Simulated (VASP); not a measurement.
# Li3Bi (Fm-3m) in VASP: relaxation of cell and atoms with PBEsol

Aim: the relaxation of cell and atoms of Li3Bi with PBEsol.

All numbers are computed with VASP 6.6.1; they aren't measurements. Logs are shortened: lines on timing, memory, paths and dates and some standing lists are left out, and cuts for length are marked.

## (1) The cell of the first run

Symmetry: Fm-3m, No. 225, cubic system. Conventional cell: a = 6.653 Å, b = 6.653 Å, c = 6.653 Å, α = 90.00°, β = 90.00°, γ = 90.00°. Li (site symmetry -43m) has 4 Li at 2.88 Å and 4 Bi at 2.88 Å as nearest neighbours. Li (site symmetry m-3m) has 8 Li at 2.88 Å as nearest neighbours. Bi (site symmetry m-3m) has 8 Li at 2.88 Å as nearest neighbours.

The cell comes from a database or a generator and needn't be the stable form of this composition.

## (2) Relaxation of cell and atoms, PBEsol (cell and atoms relaxed tightly for response)

INCAR

```
SYSTEM = Li3Bi
ALGO = Normal
EDIFF = 1E-6
EDIFFG = -0.001
ENCUT = 600
GGA = PS
IBRION = 2
ISIF = 3
ISMEAR = 0
LASPH = .True.
LCHARG = .False.
LREAL = .False.
LWAVE = .False.
NELM = 100
NSW = 80
PREC = Accurate
SIGMA = 0.01
```

KPOINTS

```
k-points
0
Gamma
  10 10 10
  0 0 0
```

POSCAR

```
Li3Bi
1.0
    0.0000000000      3.3263317251      3.3263317251
    3.3263317251      0.0000000000      3.3263317251
    3.3263317251      3.3263317251      0.0000000000
Li Bi
3 1
Direct
    0.7500000000      0.7500000000      0.7500000000
    0.5000000000      0.5000000000      0.5000000000
    0.2500000000      0.2500000000      0.2500000000
    0.0000000000      0.0000000000      0.0000000000
```

Potentials or basis: VASP PAW PBE potentials, release 64 (Li_sv, Bi_d).

Run with:

```sh
cat potpaw_PBE.64/Li_sv/POTCAR potpaw_PBE.64/Bi_d/POTCAR > POTCAR
mpirun -np 1 vasp_std > vasp.out
```

OUTCAR:

```text
SYSTEM = Li3Bi
   EDIFF = 1E-6
   EDIFFG = -0.001
   ENCUT = 600
   GGA = PS
   IBRION = 2
   ISIF = 3
   ISMEAR = 0
   LASPH = .True.
   LREAL = .False.
   NELM = 100
   NSW = 80
   PREC = Accurate

 ion  position               nearest neighbor table
   1  0.750  0.750  0.750-   4 2.88   4 2.88   4 2.88   4 2.88
   2  0.500  0.500  0.500-
   3  0.250  0.250  0.250-   4 2.88   4 2.88   4 2.88   4 2.88
   4  0.000  0.000  0.000-   1 2.88   3 2.88   1 2.88   1 2.88   3 2.88   1 2.88   3 2.88   3 2.88

  LATTYP: Found a face centered cubic cell.
 ALAT       =     6.6526634502

  Lattice vectors:

 A1 = (   0.0000000000,   3.3263317251,   3.3263317251)
 A2 = (   3.3263317251,   0.0000000000,   3.3263317251)
 A3 = (   3.3263317251,   3.3263317251,   0.0000000000)

Analysis of symmetry for initial positions (statically):
=====================================================================
 Subroutine PRICEL returns:
 Original cell was already a primitive cell.

 Routine SETGRP: Setting up the symmetry group for a
 face centered cubic supercell.

 Subroutine GETGRP returns: Found 48 space group operations
 (whereof 48 operations were pure point group operations)
 out of a pool of 48 trial point group operations.

The static configuration has the point symmetry O_h .

Analysis of symmetry for dynamics (positions and initial velocities):
=====================================================================
 Subroutine PRICEL returns:
 Original cell was already a primitive cell.

 Routine SETGRP: Setting up the symmetry group for a
 face centered cubic supercell.

 Subroutine GETGRP returns: Found 48 space group operations
 (whereof 48 operations were pure point group operations)
 out of a pool of 48 trial point group operations.

The dynamic configuration has the point symmetry O_h .

 Subroutine INISYM returns: Found 48 space group operations
 (whereof 48 operations are pure point group operations),
 and found     1 'primitive' translations

----------------------------------------------------------------------------------------

                                     Primitive cell

  volume of cell :      73.6083

  direct lattice vectors                    reciprocal lattice vectors
     0.000000000  3.326331725  3.326331725    -0.150315736  0.150315736  0.150315736
     3.326331725  0.000000000  3.326331725     0.150315736 -0.150315736  0.150315736
     3.326331725  3.326331725  0.000000000     0.150315736  0.150315736 -0.150315736

  length of vectors
     4.704143439  4.704143439  4.704143439     0.260354491  0.260354491  0.260354491

  position of ions in fractional coordinates (direct lattice)
     0.750000000  0.750000000  0.750000000
     0.500000000  0.500000000  0.500000000
     0.250000000  0.250000000  0.250000000
     0.000000000  0.000000000  0.000000000

  ion indices of the primitive-cell ions
   primitive index   ion index
                 1           1
                 2           2
                 3           3
                 4           4

----------------------------------------------------------------------------------------

 KPOINTS: k-points

Automatic generation of k-mesh.
 Grid dimensions read from file:
 generate k-points for:   10   10   10

 Generating k-lattice:

  Cartesian coordinates                     Fractional coordinates (reciprocal lattice)
    -0.015031574  0.015031574  0.015031574     0.100000000  0.000000000  0.000000000
     0.015031574 -0.015031574  0.015031574     0.000000000  0.100000000  0.000000000
     0.015031574  0.015031574 -0.015031574     0.000000000  0.000000000  0.100000000

  Length of vectors
     0.026035449  0.026035449  0.026035449

  Shift w.r.t. Gamma in fractional coordinates (k-lattice)
     0.000000000  0.000000000  0.000000000

 Subroutine IBZKPT returns following result:
 ===========================================

 Found     47 irreducible k-points:

 Following reciprocal coordinates:
            Coordinates               Weight
  0.000000  0.000000  0.000000      1.000000
  0.100000  0.000000  0.000000      8.000000
  0.200000  0.000000  0.000000      8.000000
  0.300000  0.000000  0.000000      8.000000
  0.400000  0.000000  0.000000      8.000000
  0.500000  0.000000  0.000000      4.000000
[... 16 lines left out ...]
  0.300000  0.300000  0.000000      6.000000
  0.400000  0.300000  0.000000     24.000000
 [... further k-points ...]
   k-points           NKPTS =     47   k-points in BZ     NKDIM =     47   number of bands    NBANDS=     16
   number of dos      NEDOS =    301   number of ions     NIONS =      4
   total plane-waves  NPLWV =  64000
   dimension x,y,z NGX =    40 NGY =   40 NGZ =   40
   dimension x,y,z NGXF=    80 NGYF=   80 NGZF=   80
   ions per type =               3   1
   NGX,Y,Z   is equivalent  to a cutoff of  14.14, 14.14, 14.14 a.u.
   NGXF,Y,Z  is equivalent  to a cutoff of  28.27, 28.27, 28.27 a.u.
 SYSTEM =  Li3Bi
   PREC   = accura    normal or accurate (medium, high low for compatibility)
   ISTART =      0    job   : 0-new  1-cont  2-samecut
   ICHARG =      2    charge: 1-file 2-atom 10-const
   ISPIN  =      1    spin polarized calculation?
   LNONCOLLINEAR =      F non collinear calculations
   LSORBIT =      F    spin-orbit coupling
   LASPH  =      T    aspherical Exc in radial PAW
   ENCUT  =  600.0 eV  44.10 Ry    6.64 a.u.   9.40  9.40  9.40*2*pi/ulx,y,z
   NELM   =    100;   NELMIN=  2; NELMDL= -5     # of ELM steps
   EDIFF  = 0.1E-05   stopping-criterion for ELM
   LREAL  =      F    real-space projection
   EDIFFG = -.1E-02   stopping-criterion for IOM
   NSW    =     80    number of steps for IOM
   IBRION =      2    ionic relax: 0-MD 1-quasi-New 2-CG
   NFREE  =      1    steps in history (QN), initial steepest desc. (CG)
   ISIF   =      3    stress and relaxation
   ISYM   =      2    0-nonsym 1-usesym 2-fastsym
   POTIM  = 0.5000    time-step for ionic-motion
   TEBEG  =    0.0;   TEEND  =   0.0 temperature during run
   PSTRESS=    0.0 pullay stress
   NELECT =      24.0000    total number of electrons
   NUPDOWN=      -1.0000    fix difference up-down
   EMIN   =  10.00;   EMAX   =-10.00  energy-range for DOS
   EFERMI =   0.00;   METHOD = LEGACY
   ISMEAR =     0;   SIGMA  =   0.01  broadening in eV -4-tet -1-fermi 0-gaus
   EFERMI_NEDOS =   21; number of points for ismear=-14 and -15
   IALGO  =     38    algorithm
   IMIX   =      4    mixing-type and parameters
     AMIX     =   0.40;   BMIX     =  1.00
     AMIX_MAG =   1.60;   BMIX_MAG =  1.00
  volume/ion in A,a.u.               =      18.40       124.18
  Fermi-wavevector in a.u.,A,eV,Ry     =   1.126773  2.129292 17.274187  1.269617
  Thomas-Fermi vector in A             =   2.263456
   LORBIT       =      0    0 simple, 1 ext, 2 COOP (PROOUT), +10 PAW based schemes
   GGA     = PS    functional components
   LHFCALC =     F    Hartree Fock is set to
   AEXX    =    0.0000 exact exchange contribution
   IVDW    =     0    specifies the selected vdW correction
   LEPSILON=     F    determine dielectric tensor
   LRPA    =     F    only Hartree local field effects (RPA)
 conjugate gradient relaxation of ions
 non-spin polarized calculation
 Gauss-broadening in eV      SIGMA  =   0.01
  energy-cutoff  :      600.00
  volume of cell :       73.61
 maximum number of plane-waves:      2481
 NGX is ok and might be reduce to    40
   NGX = 19   NGY = 19   NGZ = 19

--------------------------------------- Ionic step        1  -------------------------------------------

 number of electron      23.9999990 magnetization

 Free energy of the ion-electron system (eV)
  ---------------------------------------------------
  ext. energy  EPLUGINS =         0.00000000
  ---------------------------------------------------
  free energy    TOTEN  =       -12.48087015 eV

  energy without entropy =      -12.48087015  energy(sigma->0) =      -12.48087015

------------------------ aborting loop because EDIFF is reached ----------------------------------------

  FORCE on cell =-STRESS in cart. coord.  units (eV):
  Direction    XX          YY          ZZ          XY          YZ          ZX
  --------------------------------------------------------------------------------------
  -------------------------------------------------------------------------------------
  Total       -0.0493509     -0.0493509     -0.0493509     -0.0000000      0.0000000      0.0000000
  in kB       -1.0741842     -1.0741842     -1.0741842     -0.0000000      0.0000000      0.0000000
  external PRESSURE =      -1.0741842 kB  Pullay stress =       0.0000000 kB

 VOLUME and BASIS-vectors are now :
 -----------------------------------------------------------------------------
  energy-cutoff  :      600.00
  volume of cell :       73.61
      direct lattice vectors                 reciprocal lattice vectors
     0.000000000  3.326331725  3.326331725    -0.150315736  0.150315736  0.150315736
     3.326331725  0.000000000  3.326331725     0.150315736 -0.150315736  0.150315736
     3.326331725  3.326331725  0.000000000     0.150315736  0.150315736 -0.150315736
[... 39 lines left out ...]
 POSITION                                       TOTAL-FORCE (eV/Angst)
 -----------------------------------------------------------------------------------
      4.98653      4.98653      4.98653         0.000000      0.000000      0.000000
      3.32435      3.32435      3.32435        -0.000000     -0.000000     -0.000000
      1.66218      1.66218      1.66218        -0.000000     -0.000000     -0.000000
      6.64870      6.64870      6.64870        -0.000000     -0.000000     -0.000000
 -----------------------------------------------------------------------------------
    total drift:                               -0.000000     -0.000000      0.000000

  FREE ENERGIE OF THE ION-ELECTRON SYSTEM (eV)
  ---------------------------------------------------
  free  energy   TOTEN  =       -12.4809356168 eV

  energy  without entropy=      -12.4809356168  energy(sigma->0) =      -12.48093562

--------------------------------------- Ionic step        3  -------------------------------------------

 number of electron      23.9999991 magnetization

 Free energy of the ion-electron system (eV)
  ---------------------------------------------------
  ext. energy  EPLUGINS =         0.00000000
  ---------------------------------------------------
  free energy    TOTEN  =       -12.48095734 eV

  energy without entropy =      -12.48095734  energy(sigma->0) =      -12.48095734

 E-fermi :   4.3289     XC(G=0):  -8.9144

 val. band max:        4.2600059326   @ k =  -0.1000   0.1000   0.0000
 cond. band min:       4.6725700470   @ k =   0.5000   0.5000   0.0000
 fundamental gap:      0.4125641144
 Fermi energy:         4.3288976463

 k-point     1 :       0.0000    0.0000    0.0000
  band No.  band energies     occupation
      1     -42.1696      2.00000
      2     -41.4122      2.00000
      3     -41.4042      2.00000
      4     -17.5854      2.00000
      5     -17.5854      2.00000
      6     -17.5854      2.00000
[... 8 lines left out ...]
     15       7.1953      0.00000
     16       7.1953      0.00000
[... 419 lines left out ...]
 k-point    24 :       0.4000    0.3000    0.0000
  band No.  band energies     occupation
      1     -42.1693      2.00000
      2     -41.4101      2.00000
      3     -41.4066      2.00000
      4     -17.5847      2.00000
      5     -17.5774      2.00000
      6     -17.5773      2.00000
[... 8 lines left out ...]
     15       9.4316      0.00000
     16       9.5095      0.00000

 [... further k-points ...]

------------------------ aborting loop because EDIFF is reached ----------------------------------------

  FORCE on cell =-STRESS in cart. coord.  units (eV):
  Direction    XX          YY          ZZ          XY          YZ          ZX
  --------------------------------------------------------------------------------------
  -------------------------------------------------------------------------------------
  Total        0.0007114      0.0007114      0.0007114     -0.0000000      0.0000000     -0.0000000
  in kB        0.0155416      0.0155416      0.0155416     -0.0000000      0.0000000     -0.0000000
  external PRESSURE =       0.0155416 kB  Pullay stress =       0.0000000 kB

 VOLUME and BASIS-vectors are now :
 -----------------------------------------------------------------------------
  energy-cutoff  :      600.00
  volume of cell :       73.33
      direct lattice vectors                 reciprocal lattice vectors
    -0.000000000  3.322196943  3.322196943    -0.150502817  0.150502817  0.150502817
     3.322196943  0.000000000  3.322196943     0.150502817 -0.150502817  0.150502817
     3.322196943  3.322196943  0.000000000     0.150502817  0.150502817 -0.150502817

 POSITION                                       TOTAL-FORCE (eV/Angst)
 -----------------------------------------------------------------------------------
      4.98330      4.98330      4.98330         0.000000      0.000000      0.000000
      3.32220      3.32220      3.32220         0.000000      0.000000      0.000000
      1.66110      1.66110      1.66110        -0.000000     -0.000000     -0.000000
      0.00000      0.00000      0.00000         0.000000      0.000000      0.000000
 -----------------------------------------------------------------------------------
    total drift:                               -0.000000      0.000000      0.000000

  FREE ENERGIE OF THE ION-ELECTRON SYSTEM (eV)
  ---------------------------------------------------
  free  energy   TOTEN  =       -12.4809573398 eV

  energy  without entropy=      -12.4809573398  energy(sigma->0) =      -12.48095734

 reached required accuracy - stopping structural energy minimisation
```

Wall time 91 s (1 thread of Intel Xeon Platinum 8488C (Sapphire Rapids), shared host); peak memory 0.28 GiB.

Results:

- Free energy: -12.4810 eV
- Relaxed volume: 18.33 Å³/atom
- Relaxed cell: a = 4.698 Å, b = 4.698 Å, c = 4.698 Å, α = 60.00°, β = 60.00°, γ = 60.00°
- Space group after relaxing (to 0.05 Å): Fm-3m (No. 225)
- Energy gained by relaxing: 0.0 meV/atom
- Ionic steps: 3
- Pressure after relaxing: 0.0 GPa
- Band gap on the k mesh: 0.41 eV, indirect (least direct gap 1.12 eV)

Final structure:
```
Li Bi
1.0
     0.00000    3.32220    3.32220
     3.32220    0.00000    3.32220
     3.32220    3.32220    0.00000
Li Bi
3 1
Direct
  0.75000 0.75000 0.75000
  0.50000 0.50000 0.50000
  0.25000 0.25000 0.25000
  0.00000 0.00000 0.00000
```

Levels at points of the mesh, in eV from the valence-band top:
```tsv
k point	band 8	band 9	band 10	band 11	band 12	band 13	band 14	band 15	band 16
(0.00, 0.00, 0.00)	-21.82	-10.82	0.00	0.00	0.00	1.11	2.94	2.94	2.94
(0.50, 0.00, 0.00)	-21.82	-10.33	-3.94	-0.69	-0.69	1.68	2.14	2.14	5.43
(0.50, 0.50, 0.00)	-21.82	-10.15	-3.46	-2.25	-2.25	0.41	2.95	6.80	6.80
```

Caveat: the cutoff is under 1.25 times the usual one of these potentials, so pressure, stress and relaxed cells hold a basis-set (Pulay) error; the PAW data sets were made with another functional, which shifts forces and pressure a little; spin-orbit coupling is left out, which as a rule narrows the gap of such compounds by several tenths of an eV. A k mesh can miss the band edges.
